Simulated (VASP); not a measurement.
# SrSn2As2 (R-3m) in VASP: notebook

The runs below take SrSn2As2 through single point, with PBEsol.

All numbers are computed with VASP 6.6.1; they aren't measurements. Logs are shortened: lines on timing, memory, paths and dates and some standing lists are left out, and cuts for length are marked.

**1. The cell of the first run**

Symmetry: R-3m, No. 166, trigonal system. Conventional cell: a = 4.259 Å, b = 4.259 Å, c = 27.078 Å, α = 90.00°, β = 90.00°, γ = 120.00°. Sr (site symmetry -3m) has 6 As at 3.17 Å and 6 Sn at 4.18 Å and 6 Sr at 4.26 Å within 4.3 Å. Within 3.7 Å of Sn (site symmetry 3m) lie 3 As at 2.82 Å and 3 Sn at 3.35 Å. As (site symmetry 3m) has 3 Sn at 2.82 Å and 3 Sr at 3.17 Å within 3.7 Å.

**2. Single point, PBEsol**

INCAR reads:

```
SYSTEM = SrSn2As2
PREC = Accurate ; ENCUT = 520
EDIFF = 1E-6 ; ISMEAR = -1
SIGMA = 0.1 ; LREAL = .FALSE.
LASPH = .TRUE. ; NELM = 100
ALGO = Normal ; ISIF = 2
LWAVE = .FALSE. ; LCHARG = .FALSE.
GGA = PS ; NBANDS = 32
```

KPOINTS reads:

```
Automatic mesh
0
G
  5 5 5
  0 0 0
```

POSCAR reads:

```
SrSn2As2
1.0
    2.1296610668      1.2295601209      9.0258997466
   -2.1296610668      1.2295601209      9.0258997466
    0.0000000000     -2.4591212549      9.0258997466
Sr Sn As
1 2 2
Direct
    0.0000000000      0.0000000000      0.0000000000
    0.2086000000      0.2086000000      0.2086000000
    0.7914000000      0.7914000000      0.7914000000
    0.4073600000      0.4073600000      0.4073600000
    0.5926400000      0.5926400000      0.5926400000
```

Potentials or basis: VASP PAW PBE potentials, release 64 (Sr_sv, Sn_d, As).

Launch:

```
cat potpaw_PBE.64/Sr_sv/POTCAR potpaw_PBE.64/Sn_d/POTCAR potpaw_PBE.64/As/POTCAR > POTCAR
mpirun -np 1 vasp_std > vasp.out
```

OUTCAR:

```text
SYSTEM = SrSn2As2
   PREC = Accurate
   ENCUT = 520
   EDIFF = 1E-6
   ISMEAR = -1
   LREAL = .FALSE.
   LASPH = .TRUE.
   NELM = 100
   ISIF = 2
   GGA = PS

 ion  position               nearest neighbor table
   1  0.000  0.000  0.000-   5 3.17   4 3.17   5 3.17   5 3.17   4 3.17   4 3.17   2 4.18   3 4.18
                             2 4.18   3 4.18   2 4.18   3 4.18
   2  0.209  0.209  0.209-   5 2.82   5 2.82   5 2.82   3 3.35   3 3.35   3 3.35   1 4.18   1 4.18
                             1 4.18
   3  0.791  0.791  0.791-   4 2.82   4 2.82   4 2.82   2 3.35   2 3.35   2 3.35   1 4.18   1 4.18
                             1 4.18
   4  0.407  0.407  0.407-   3 2.82   3 2.82   3 2.82   1 3.17   1 3.17   1 3.17
   5  0.593  0.593  0.593-   2 2.82   2 2.82   2 2.82   1 3.17   1 3.17   1 3.17

  LATTYP: Found a trigonal (rhomboedric) cell.
 ALAT       =     9.3548992825
 COS(alpha) =     0.8963491721

  Lattice vectors:

 A1 = (   2.1296610668,   1.2295601209,   9.0258997466)
 A2 = (  -2.1296610668,   1.2295601209,   9.0258997466)
 A3 = (   0.0000000000,  -2.4591212549,   9.0258997466)

Analysis of symmetry for initial positions (statically):
=====================================================================
 Subroutine PRICEL returns:
 Original cell was already a primitive cell.

 Routine SETGRP: Setting up the symmetry group for a
 trigonal (rhombohedral) supercell.

 Subroutine GETGRP returns: Found 12 space group operations
 (whereof 12 operations were pure point group operations)
 out of a pool of 12 trial point group operations.

The static configuration has the point symmetry D_3d.

Analysis of symmetry for dynamics (positions and initial velocities):
=====================================================================
 Subroutine PRICEL returns:
 Original cell was already a primitive cell.

 Routine SETGRP: Setting up the symmetry group for a
 trigonal (rhombohedral) supercell.

 Subroutine GETGRP returns: Found 12 space group operations
 (whereof 12 operations were pure point group operations)
 out of a pool of 12 trial point group operations.

The dynamic configuration has the point symmetry D_3d.

 Subroutine INISYM returns: Found 12 space group operations
 (whereof 12 operations are pure point group operations),
 and found     1 'primitive' translations

----------------------------------------------------------------------------------------

                                     Primitive cell

  volume of cell :     141.8085

  direct lattice vectors                    reciprocal lattice vectors
     2.129661067  1.229560121  9.025899747     0.234779143  0.135549794  0.036930765
    -2.129661067  1.229560121  9.025899747    -0.234779143  0.135549794  0.036930765
     0.000000000 -2.459121255  9.025899747     0.000000000 -0.271099588  0.036930749

  length of vectors
     9.354899283  9.354899283  9.354899443     0.273603498  0.273603498  0.273603484

  position of ions in fractional coordinates (direct lattice)
     0.000000000  0.000000000  0.000000000
     0.208600000  0.208600000  0.208600000
     0.791400000  0.791400000  0.791400000
     0.407360000  0.407360000  0.407360000
     0.592640000  0.592640000  0.592640000

  ion indices of the primitive-cell ions
   primitive index   ion index
                 1           1
                 2           2
                 3           3
                 4           4
                 5           5

----------------------------------------------------------------------------------------

 KPOINTS: Automatic mesh

Automatic generation of k-mesh.
 Grid dimensions read from file:
 generate k-points for:    5    5    5

 Generating k-lattice:

  Cartesian coordinates                     Fractional coordinates (reciprocal lattice)
     0.046955829  0.027109959  0.007386153     0.200000000  0.000000000  0.000000000
    -0.046955829  0.027109959  0.007386153     0.000000000  0.200000000  0.000000000
     0.000000000 -0.054219918  0.007386150     0.000000000  0.000000000  0.200000000

  Length of vectors
     0.054720700  0.054720700  0.054720697

  Shift w.r.t. Gamma in fractional coordinates (k-lattice)
     0.000000000  0.000000000  0.000000000

 Subroutine IBZKPT returns following result:
 ===========================================

 Found     19 irreducible k-points:

 Following reciprocal coordinates:
            Coordinates               Weight
  0.000000  0.000000  0.000000      1.000000
  0.200000  0.000000  0.000000      6.000000
  0.400000  0.000000  0.000000      6.000000
  0.200000  0.200000  0.000000      6.000000
  0.400000  0.200000  0.000000     12.000000
 -0.400000  0.200000  0.000000     12.000000
[... 11 lines left out ...]
  0.400000  0.400000  0.400000      2.000000
 -0.400000  0.400000  0.400000      6.000000
   k-points           NKPTS =     19   k-points in BZ     NKDIM =     19   number of bands    NBANDS=     32
   number of dos      NEDOS =    301   number of ions     NIONS =      5
   total plane-waves  NPLWV = 343000
   dimension x,y,z NGX =    70 NGY =   70 NGZ =   70
   dimension x,y,z NGXF=   140 NGYF=  140 NGZF=  140
   ions per type =               1   2   2
   NGX,Y,Z   is equivalent  to a cutoff of  12.44, 12.44, 12.44 a.u.
   NGXF,Y,Z  is equivalent  to a cutoff of  24.88, 24.88, 24.88 a.u.
 SYSTEM =  SrSn2As2
   PREC   = accura    normal or accurate (medium, high low for compatibility)
   ISTART =      0    job   : 0-new  1-cont  2-samecut
   ICHARG =      2    charge: 1-file 2-atom 10-const
   ISPIN  =      1    spin polarized calculation?
   LNONCOLLINEAR =      F non collinear calculations
   LSORBIT =      F    spin-orbit coupling
   LASPH  =      T    aspherical Exc in radial PAW
   ENCUT  =  520.0 eV  38.22 Ry    6.18 a.u.  17.39 17.39 17.39*2*pi/ulx,y,z
   NELM   =    100;   NELMIN=  2; NELMDL= -5     # of ELM steps
   EDIFF  = 0.1E-05   stopping-criterion for ELM
   LREAL  =      F    real-space projection
   EDIFFG = 0.1E-04   stopping-criterion for IOM
   NSW    =      0    number of steps for IOM
   IBRION =     -1    ionic relax: 0-MD 1-quasi-New 2-CG
   NFREE  =      0    steps in history (QN), initial steepest desc. (CG)
   ISIF   =      2    stress and relaxation
   ISYM   =      2    0-nonsym 1-usesym 2-fastsym
   POTIM  = 0.5000    time-step for ionic-motion
   TEBEG  =    0.0;   TEEND  =   0.0 temperature during run
   PSTRESS=    0.0 pullay stress
   NELECT =      48.0000    total number of electrons
   NUPDOWN=      -1.0000    fix difference up-down
   EMIN   =  10.00;   EMAX   =-10.00  energy-range for DOS
   EFERMI =   0.00;   METHOD = LEGACY
   ISMEAR =    -1;   SIGMA  =   0.10  broadening in eV -4-tet -1-fermi 0-gaus
   EFERMI_NEDOS =   21; number of points for ismear=-14 and -15
   IALGO  =     38    algorithm
   IMIX   =      4    mixing-type and parameters
     AMIX     =   0.40;   BMIX     =  1.00
     AMIX_MAG =   1.60;   BMIX_MAG =  1.00
  volume/ion in A,a.u.               =      28.36       191.39
  Fermi-wavevector in a.u.,A,eV,Ry     =   1.140918  2.156023 17.710629  1.301694
  Thomas-Fermi vector in A             =   2.277619
   LORBIT       =      0    0 simple, 1 ext, 2 COOP (PROOUT), +10 PAW based schemes
   GGA     = PS    functional components
   LHFCALC =     F    Hartree Fock is set to
   AEXX    =    0.0000 exact exchange contribution
   IVDW    =     0    specifies the selected vdW correction
   LEPSILON=     F    determine dielectric tensor
   LRPA    =     F    only Hartree local field effects (RPA)
 non-spin polarized calculation
  energy-cutoff  :      520.00
  volume of cell :      141.81
 maximum number of plane-waves:      3842
 NGX is ok and might be reduce to    70
   NGX = 35   NGY = 35   NGZ = 35

 number of electron      48.0000004 magnetization

 Free energy of the ion-electron system (eV)
  ---------------------------------------------------
  ext. energy  EPLUGINS =         0.00000000
  ---------------------------------------------------
  free energy    TOTEN  =       -23.32187103 eV

  energy without entropy =      -23.30754440  energy(sigma->0) =      -23.31470772

 E-fermi :   5.1561     XC(G=0):  -9.5682

 val. band max:        5.0892620277   @ k =   0.2000   0.2000   0.2000
 cond. band min:       5.2355104424   @ k =   0.0000   0.0000   0.0000
 fundamental gap:      0.1462484147
 Fermi energy:         5.1560686105

 k-point     1 :       0.0000    0.0000    0.0000
  band No.  band energies     occupation
      1     -30.5349      2.00000
      2     -16.5003      2.00000
      3     -16.5003      2.00000
      4     -16.4594      2.00000
      5     -16.4594      2.00000
      6     -16.4451      2.00000
[... 24 lines left out ...]
     31       8.2481      0.00000
     32       8.2944      0.00000

 k-point     2 :       0.2000    0.0000    0.0000
  band No.  band energies     occupation
      1     -30.5310      2.00000
      2     -16.4975      2.00000
      3     -16.4974      2.00000
      4     -16.4609      2.00000
      5     -16.4510      2.00000
      6     -16.4366      2.00000
[... 24 lines left out ...]
     31       8.3817      0.00000
     32       8.7628      0.00000

 k-point     3 :       0.4000    0.0000    0.0000
  band No.  band energies     occupation
      1     -30.5246      2.00000
      2     -16.4939      2.00000
      3     -16.4889      2.00000
      4     -16.4611      2.00000
      5     -16.4441      2.00000
      6     -16.4343      2.00000
[... 24 lines left out ...]
     31       9.6002      0.00000
     32      10.1810      0.00000

 k-point     4 :       0.2000    0.2000    0.0000
  band No.  band energies     occupation
      1     -30.5310      2.00000
      2     -16.4975      2.00000
      3     -16.4974      2.00000
      4     -16.4609      2.00000
      5     -16.4510      2.00000
      6     -16.4366      2.00000
[... 479 lines left out ...]
     31       9.1207      0.00000
     32      10.1341      0.00000

 k-point    18 :       0.4000    0.4000    0.4000
  band No.  band energies     occupation
      1     -30.5349      2.00000
      2     -16.5003      2.00000
      3     -16.5003      2.00000
      4     -16.4594      2.00000
      5     -16.4594      2.00000
      6     -16.4451      2.00000
[... 24 lines left out ...]
     31       8.2194      0.00000
     32       8.2194      0.00000

 k-point    19 :      -0.4000    0.4000    0.4000
  band No.  band energies     occupation
      1     -30.5310      2.00000
      2     -16.4975      2.00000
      3     -16.4974      2.00000
      4     -16.4609      2.00000
      5     -16.4510      2.00000
      6     -16.4366      2.00000
[... 24 lines left out ...]
     31       8.7347      0.00000
     32       8.8643      0.00000

------------------------ aborting loop because EDIFF is reached ----------------------------------------

  FORCE on cell =-STRESS in cart. coord.  units (eV):
  Direction    XX          YY          ZZ          XY          YZ          ZX
  --------------------------------------------------------------------------------------
  -------------------------------------------------------------------------------------
  Total       -1.6528596     -1.6528597     -2.1318605      0.0000000      0.0000001      0.0000000
  in kB      -18.6743030    -18.6743050    -24.0861418      0.0000000      0.0000009      0.0000000
  external PRESSURE =     -20.4782499 kB  Pullay stress =       0.0000000 kB

 VOLUME and BASIS-vectors are now :
 -----------------------------------------------------------------------------
  energy-cutoff  :      520.00
  volume of cell :      141.81
      direct lattice vectors                 reciprocal lattice vectors
     2.129661067  1.229560121  9.025899747     0.234779143  0.135549794  0.036930765
    -2.129661067  1.229560121  9.025899747    -0.234779143  0.135549794  0.036930765
     0.000000000 -2.459121255  9.025899747     0.000000000 -0.271099588  0.036930749

 POSITION                                       TOTAL-FORCE (eV/Angst)
 -----------------------------------------------------------------------------------
      0.00000      0.00000      0.00000         0.000000      0.000000      0.000000
      0.00000     -0.00000      5.64841         0.000000     -0.000000      0.117412
      0.00000     -0.00000     21.42929         0.000000      0.000000     -0.117412
      0.00000     -0.00000     11.03037         0.000000     -0.000000      0.032633
      0.00000     -0.00000     16.04733         0.000000      0.000000     -0.032633
 -----------------------------------------------------------------------------------
    total drift:                                0.000000      0.000000     -0.000000

  FREE ENERGIE OF THE ION-ELECTRON SYSTEM (eV)
  ---------------------------------------------------
  free  energy   TOTEN  =       -23.3218710327 eV

  energy  without entropy=      -23.3075444005  energy(sigma->0) =      -23.31470772
```

Wall time 15 min (1 thread of Intel Xeon 8259CL, shared host); peak memory 0.67 GiB.

Results:

```
Free energy            : -23.3219 eV
Pressure               : -2.0 GPa
Largest force          : 0.117 eV/Å
Band gap on the k mesh : 0.12 eV (least direct gap 0.13 eV)
```

Forces in eV/Å, atoms in the order of the input:
```
Sr   0.000  0.000  0.000
Sn   0.000  0.000  0.117
Sn   0.000  0.000 -0.117
As   0.000  0.000  0.033
As   0.000  0.000 -0.033
```

Levels at points of the mesh, in eV from the valence-band top:
```
           k point  band 21  band 22  band 23  band 24  band 25  band 26  band 27  band 28
(0.00, 0.00, 0.00)    -1.71    -1.30    -1.30     0.00     0.13     1.09     1.09     2.63
```

Caveat: the smearing spreads over this small gap; semilocal functionals underestimate gaps, and a narrow one can read as zero; the PAW data sets were made with another functional, which shifts forces and pressure a little; spin-orbit coupling is left out, which moves the levels of the heavy elements. A k mesh can miss the band edges.

[end of part 1 of 2]

The gap in the log of VASP goes by the Fermi energy; the results here count the filled bands.